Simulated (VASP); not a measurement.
# K2S (Fm-3m) in VASP: a series of runs

K2S is run at these levels: PBEsol; tasks: single point, relaxation of the atoms.

Everything below comes from runs of VASP 6.6.1. Logs are shortened: lines on timing, memory, paths and dates and some standing lists are left out, and cuts for length are marked.

### Step 1. The cell of the first run

The structure is cubic, space group Fm-3m (No. 225). The conventional cell has a = 7.335 Å, b = 7.335 Å, c = 7.335 Å, α = 90.00°, β = 90.00°, γ = 90.00°. Within 4.2 Å of K (site symmetry -43m) lie 4 S at 3.18 Å and 6 K at 3.67 Å. S (site symmetry m-3m) has 8 K at 3.18 Å within 4.2 Å.

### Step 2. Single point, PBEsol

The input, INCAR:

```
SYSTEM = K2S
PREC     = Accurate       ! precision mode
ENCUT    = 500            ! plane-wave cutoff, eV
EDIFF    = 1E-6           ! SCF threshold, eV
ISMEAR   = 0              ! smearing method
SIGMA    = 0.01           ! smearing width, eV
LREAL    = .FALSE.        ! projectors in reciprocal space
LASPH    = .TRUE.         ! aspherical terms in the spheres
NELM     = 120            ! most SCF steps
ALGO     = Normal         ! electronic algorithm
ISIF     = 2              ! what is computed and relaxed
LWAVE    = .FALSE.        ! write WAVECAR
LCHARG   = .FALSE.        ! write CHGCAR
GGA      = PS             ! functional
ISYM     = 0            
NBANDS   = 19             ! bands
GGA_COMPAT= .FALSE.
```

The input, KPOINTS:

```
Automatic mesh
0
Gamma
  2 3 3
  0.25 0.25 0.25
```

The input, POSCAR:

```
K2S
1.0
    0.0000000000      3.6674175000      3.6674175000
    3.6674175000      0.0000000000      3.6674175000
    3.6674175000      3.6674175000      0.0000000000
K S
2 1
Direct
    0.7500000000      0.7500000000      0.7500000000
    0.2500000000      0.2500000000      0.2500000000
    0.0000000000      0.0000000000      0.0000000000
```

Potentials or basis: VASP PAW PBE potentials, release 64 (K_sv, S).

On the command line:

```sh
$ cat potpaw_PBE.64/K_sv/POTCAR potpaw_PBE.64/S/POTCAR > POTCAR
$ mpirun -np 1 vasp_std > vasp.out
```

OUTCAR:

```text
SYSTEM = K2S
   PREC = Accurate
   ENCUT = 500
   EDIFF = 1E-6
   ISMEAR = 0
   LREAL = .FALSE.
   LASPH = .TRUE.
   NELM = 120
   ISIF = 2
   GGA = PS
   ISYM = 0

 ion  position               nearest neighbor table
   1  0.750  0.750  0.750-   3 3.18   3 3.18   3 3.18   3 3.18   2 3.67   2 3.67   2 3.67   2 3.67
                             2 3.67   2 3.67
   2  0.250  0.250  0.250-   3 3.18   3 3.18   3 3.18   3 3.18   1 3.67   1 3.67   1 3.67   1 3.67
                             1 3.67   1 3.67
   3  0.000  0.000  0.000-   1 3.18   1 3.18   2 3.18   2 3.18   1 3.18   1 3.18   2 3.18   2 3.18

IMPORTANT INFORMATION: All symmetrisations will be switched off!
NOSYMM: (Re-)initialisation of all symmetry stuff for point group C_1.

----------------------------------------------------------------------------------------

                                     Primitive cell

  volume of cell :      98.6532

  direct lattice vectors                    reciprocal lattice vectors
     0.000000000  3.667417500  3.667417500    -0.136335719  0.136335719  0.136335719
     3.667417500  0.000000000  3.667417500     0.136335719 -0.136335719  0.136335719
     3.667417500  3.667417500  0.000000000     0.136335719  0.136335719 -0.136335719

  length of vectors
     5.186511567  5.186511567  5.186511567     0.236140391  0.236140391  0.236140391

  position of ions in fractional coordinates (direct lattice)
     0.750000000  0.750000000  0.750000000
     0.250000000  0.250000000  0.250000000
     0.000000000  0.000000000  0.000000000

  ion indices of the primitive-cell ions
   primitive index   ion index
                 1           1
                 2           2
                 3           3

----------------------------------------------------------------------------------------

 KPOINTS: Automatic mesh

Automatic generation of k-mesh.
 Grid dimensions read from file:
 generate k-points for:    2    3    3

 Generating k-lattice:

  Cartesian coordinates                     Fractional coordinates (reciprocal lattice)
    -0.068167859  0.068167859  0.068167859     0.500000000  0.000000000  0.000000000
     0.045445240 -0.045445240  0.045445240     0.000000000  0.333333333  0.000000000
     0.045445240  0.045445240 -0.045445240     0.000000000  0.000000000  0.333333333

  Length of vectors
     0.118070196  0.078713464  0.078713464

  Shift w.r.t. Gamma in fractional coordinates (k-lattice)
     0.250000000  0.250000000  0.250000000

 -----------------------------------------------------------------------------
|                                                                             |
|           W    W    AA    RRRRR   N    N  II  N    N   GGGG   !!!           |
|           W    W   A  A   R    R  NN   N  II  NN   N  G    G  !!!           |
|           W    W  A    A  R    R  N N  N  II  N N  N  G       !!!           |
|           W WW W  AAAAAA  RRRRR   N  N N  II  N  N N  G  GGG   !            |
|           WW  WW  A    A  R   R   N   NN  II  N   NN  G    G                |
|           W    W  A    A  R    R  N    N  II  N    N   GGGG   !!!           |
|                                                                             |
|     Your reciprocal lattice and k-lattice belong to different lattice       |
|     classes:                                                                |
|                                                                             |
|        The reciprocal lattice is body-centered cubic,                       |
|        whereas your k-lattice is base-centered monoclinic.                  |
|                                                                             |
|     Results are often still useful ...                                      |
|                                                                             |
 -----------------------------------------------------------------------------

 WARNING: IBZKPT: internal override: KBLOWUP is changed to .FALSE.
      ... skipping the blow-up phase ...

 Subroutine IBZKPT returns following result:
 ===========================================

 Found     18 irreducible k-points:

 Following reciprocal coordinates:
            Coordinates               Weight
  0.125000  0.083333  0.083333      1.000000
 -0.375000  0.083333  0.083333      1.000000
  0.125000  0.416667  0.083333      1.000000
 -0.375000  0.416667  0.083333      1.000000
  0.125000 -0.250000  0.083333      1.000000
 -0.375000 -0.250000  0.083333      1.000000
[... 10 lines left out ...]
  0.125000 -0.250000 -0.250000      1.000000
 -0.375000 -0.250000 -0.250000      1.000000
   k-points           NKPTS =     18   k-points in BZ     NKDIM =     18   number of bands    NBANDS=     19
   number of dos      NEDOS =    301   number of ions     NIONS =      3
   total plane-waves  NPLWV =  64000
   dimension x,y,z NGX =    40 NGY =   40 NGZ =   40
   dimension x,y,z NGXF=    80 NGYF=   80 NGZF=   80
   ions per type =               2   1
   NGX,Y,Z   is equivalent  to a cutoff of  12.82, 12.82, 12.82 a.u.
   NGXF,Y,Z  is equivalent  to a cutoff of  25.64, 25.64, 25.64 a.u.
 SYSTEM =  K2S
   PREC   = accura    normal or accurate (medium, high low for compatibility)
   ISTART =      0    job   : 0-new  1-cont  2-samecut
   ICHARG =      2    charge: 1-file 2-atom 10-const
   ISPIN  =      1    spin polarized calculation?
   LNONCOLLINEAR =      F non collinear calculations
   LSORBIT =      F    spin-orbit coupling
   LASPH  =      T    aspherical Exc in radial PAW
   ENCUT  =  500.0 eV  36.75 Ry    6.06 a.u.   9.46  9.46  9.46*2*pi/ulx,y,z
   NELM   =    120;   NELMIN=  2; NELMDL= -5     # of ELM steps
   EDIFF  = 0.1E-05   stopping-criterion for ELM
   LREAL  =      F    real-space projection
   EDIFFG = 0.1E-04   stopping-criterion for IOM
   NSW    =      0    number of steps for IOM
   IBRION =     -1    ionic relax: 0-MD 1-quasi-New 2-CG
   NFREE  =      0    steps in history (QN), initial steepest desc. (CG)
   ISIF   =      2    stress and relaxation
   ISYM   =      0    0-nonsym 1-usesym 2-fastsym
   POTIM  = 0.5000    time-step for ionic-motion
   TEBEG  =    0.0;   TEEND  =   0.0 temperature during run
   PSTRESS=    0.0 pullay stress
   NELECT =      24.0000    total number of electrons
   NUPDOWN=      -1.0000    fix difference up-down
   EMIN   =  10.00;   EMAX   =-10.00  energy-range for DOS
   EFERMI =   0.00;   METHOD = LEGACY
   ISMEAR =     0;   SIGMA  =   0.01  broadening in eV -4-tet -1-fermi 0-gaus
   EFERMI_NEDOS =   21; number of points for ismear=-14 and -15
   IALGO  =     38    algorithm
   IMIX   =      4    mixing-type and parameters
     AMIX     =   0.40;   BMIX     =  1.00
     AMIX_MAG =   1.60;   BMIX_MAG =  1.00
  volume/ion in A,a.u.               =      32.88       221.91
  Fermi-wavevector in a.u.,A,eV,Ry     =   1.021978  1.931258 14.210457  1.044439
  Thomas-Fermi vector in A             =   2.155632
   LORBIT       =      0    0 simple, 1 ext, 2 COOP (PROOUT), +10 PAW based schemes
   GGA     = PS    functional components
   LHFCALC =     F    Hartree Fock is set to
   AEXX    =    0.0000 exact exchange contribution
   IVDW    =     0    specifies the selected vdW correction
   LEPSILON=     F    determine dielectric tensor
   LRPA    =     F    only Hartree local field effects (RPA)
 non-spin polarized calculation
 Gauss-broadening in eV      SIGMA  =   0.01
  energy-cutoff  :      500.00
  volume of cell :       98.65
 maximum number of plane-waves:      2520
 NGX is ok and might be reduce to    40
   NGX = 19   NGY = 19   NGZ = 19

 number of electron      23.9999997 magnetization

 Free energy of the ion-electron system (eV)
  ---------------------------------------------------
  ext. energy  EPLUGINS =         0.00000000
  ---------------------------------------------------
  free energy    TOTEN  =        -9.86128634 eV

  energy without entropy =       -9.86128634  energy(sigma->0) =       -9.86128634

 E-fermi :  -0.3015     XC(G=0):  -7.6092

 val. band max:       -0.3636952892   @ k =  -0.3750   0.0833   0.4167
 cond. band min:       2.2419774033   @ k =   0.1250   0.0833   0.0833
 fundamental gap:      2.6056726925
 Fermi energy:        -0.3014991838

 k-point     1 :       0.1250    0.0833    0.0833
  band No.  band energies     occupation
      1     -29.3289      2.00000
      2     -29.2391      2.00000
      3     -13.0085      2.00000
      4     -12.9961      2.00000
      5     -12.9930      2.00000
      6     -12.7666      2.00000
[... 11 lines left out ...]
     18       7.3097      0.00000
     19       7.9056      0.00000

 k-point     2 :      -0.3750    0.0833    0.0833
  band No.  band energies     occupation
      1     -29.2930      2.00000
      2     -29.2730      2.00000
      3     -13.0336      2.00000
      4     -12.9470      2.00000
      5     -12.9455      2.00000
      6     -12.8544      2.00000
[... 11 lines left out ...]
     18       7.1235      0.00000
     19       7.6465      0.00000

 k-point     3 :       0.1250    0.4167    0.0833
  band No.  band energies     occupation
      1     -29.3038      2.00000
      2     -29.2625      2.00000
      3     -13.0487      2.00000
      4     -12.9499      2.00000
      5     -12.9252      2.00000
      6     -12.8818      2.00000
[... 11 lines left out ...]
     18       7.2322      0.00000
     19       7.3123      0.00000

 k-point     4 :      -0.3750    0.4167    0.0833
  band No.  band energies     occupation
      1     -29.2910      2.00000
      2     -29.2739      2.00000
      3     -13.2206      2.00000
      4     -13.0797      2.00000
      5     -13.0071      2.00000
      6     -12.7738      2.00000
[... 11 lines left out ...]
     18       7.2766      0.00000
     19       7.5935      0.00000

 k-point     5 :       0.1250   -0.2500    0.0833
  band No.  band energies     occupation
      1     -29.3074      2.00000
      2     -29.2590      2.00000
      3     -13.0354      2.00000
      4     -12.9795      2.00000
      5     -12.9389      2.00000
      6     -12.8760      2.00000
[... 11 lines left out ...]
     18       7.2006      0.00000
     19       7.5139      0.00000
[... 202 lines left out ...]
      2     -29.2815      2.00000
      3     -13.1916      2.00000
      4     -13.0764      2.00000
      5     -12.9242      2.00000
      6     -12.8617      2.00000
[... 11 lines left out ...]
     18       7.0442      0.00000
     19       7.7102      0.00000

 k-point    16 :      -0.3750    0.4167   -0.2500
  band No.  band energies     occupation
      1     -29.2908      2.00000
      2     -29.2746      2.00000
      3     -13.1619      2.00000
      4     -13.0582      2.00000
      5     -12.9054      2.00000
      6     -12.8817      2.00000
[... 11 lines left out ...]
     18       7.0148      0.00000
     19       7.8208      0.00000

 k-point    17 :       0.1250   -0.2500   -0.2500
  band No.  band energies     occupation
      1     -29.3061      2.00000
      2     -29.2598      2.00000
      3     -13.1007      2.00000
      4     -13.0411      2.00000
      5     -13.0397      2.00000
      6     -12.7750      2.00000
[... 11 lines left out ...]
     18       7.0889      0.00000
     19       7.8739      0.00000

 k-point    18 :      -0.3750   -0.2500   -0.2500
  band No.  band energies     occupation
      1     -29.3100      2.00000
      2     -29.2566      2.00000
      3     -13.0521      2.00000
      4     -12.9357      2.00000
      5     -12.9141      2.00000
      6     -12.9033      2.00000
[... 11 lines left out ...]
     18       7.2606      0.00000
     19       7.3068      0.00000

------------------------ aborting loop because EDIFF is reached ----------------------------------------

  FORCE on cell =-STRESS in cart. coord.  units (eV):
  Direction    XX          YY          ZZ          XY          YZ          ZX
  --------------------------------------------------------------------------------------
  -------------------------------------------------------------------------------------
  Total        0.0393256      0.0351485      0.0351460     -0.0018143     -0.0046289     -0.0018010
  in kB        0.6386669      0.5708297      0.5707892     -0.0294646     -0.0751753     -0.0292485
  external PRESSURE =       0.5934286 kB  Pullay stress =       0.0000000 kB

 VOLUME and BASIS-vectors are now :
 -----------------------------------------------------------------------------
  energy-cutoff  :      500.00
  volume of cell :       98.65
      direct lattice vectors                 reciprocal lattice vectors
     0.000000000  3.667417500  3.667417500    -0.136335719  0.136335719  0.136335719
     3.667417500  0.000000000  3.667417500     0.136335719 -0.136335719  0.136335719
     3.667417500  3.667417500  0.000000000     0.136335719  0.136335719 -0.136335719

 POSITION                                       TOTAL-FORCE (eV/Angst)
 -----------------------------------------------------------------------------------
      5.50113      5.50113      5.50113        -0.000797      0.000448      0.000419
      1.83371      1.83371      1.83371         0.000815     -0.000444     -0.000411
      0.00000      0.00000      0.00000        -0.000017     -0.000005     -0.000008
 -----------------------------------------------------------------------------------
    total drift:                                0.000014     -0.000018      0.000025

  FREE ENERGIE OF THE ION-ELECTRON SYSTEM (eV)
  ---------------------------------------------------
  free  energy   TOTEN  =        -9.8612863432 eV

  energy  without entropy=       -9.8612863432  energy(sigma->0) =       -9.86128634
```

It took 36 s on 1 thread of AMD EPYC 7R43 (Zen 3), shared host; peak memory 0.2 GiB.

What came out:

```
Free energy            : -9.8613 eV
Pressure               : 0.1 GPa
Band gap on the k mesh : 2.61 eV (least direct gap 2.80 eV)
```

Caveat: the PAW data sets were made with another functional, which shifts forces and pressure a little; a shifted mesh leaves out Γ, where band edges can lie. A k mesh can miss the band edges.

### Step 3. Relaxation of the atoms, PBEsol

The input, INCAR:

```
SYSTEM = K2S
PREC = Accurate
ENCUT = 450
EDIFF = 1E-7
ISMEAR = 0
SIGMA = 0.01
LREAL = .FALSE.
LASPH = .TRUE.
NELM = 120
ALGO = Normal
ISIF = 2
LWAVE = .FALSE.
LCHARG = .FALSE.
GGA = PS
IBRION = 2
NSW = 100
EDIFFG = -0.02
ISYM = 0
GGA_COMPAT = .FALSE.
NELMIN = 4
```

KPOINTS is that of step 2.

POSCAR is that of step 2.

Potentials or basis: VASP PAW PBE potentials, release 64 (K_sv, S).

On the command line:

```sh
$ cat potpaw_PBE.64/K_sv/POTCAR potpaw_PBE.64/S/POTCAR > POTCAR
$ mpirun -np 1 vasp_std > vasp.out
```

Wall time 26 s (1 thread of AMD EPYC 7R43 (Zen 3), shared host); peak memory 0.18 GiB.

The run converged. Its results:

| Item | Value |
| --- | --- |
| Free energy | -9.8613 eV |
| Pressure after relaxing | 0.1 GPa |
| Band gap on the k mesh | 2.61 eV (least direct gap 2.80 eV) |

Final structure:
```xyz
3
Lattice="0.0000 3.6674 3.6674 3.6674 0.0000 3.6674 3.6674 3.6674 0.0000" Properties=species:S:1:pos:R:3 pbc="T T T"
K     5.5011    5.5011    5.5011
K     1.8337    1.8337    1.8337
S     0.0000    0.0000    0.0000
```

Levels at points of the mesh, in eV from the valence-band top:
```csv
k point,band 8,band 9,band 10,band 11,band 12,band 13,band 14,band 15,band 16
"(0.12, 0.08, 0.08)",-12.37,-9.57,-0.30,-0.20,-0.20,2.61,5.43,5.46,7.30
```

Caveat: the relaxation stopped at its first step, so nothing moved; the PAW data sets were made with another functional, which shifts forces and pressure a little; a shifted mesh leaves out Γ, where band edges can lie. A k mesh can miss the band edges.
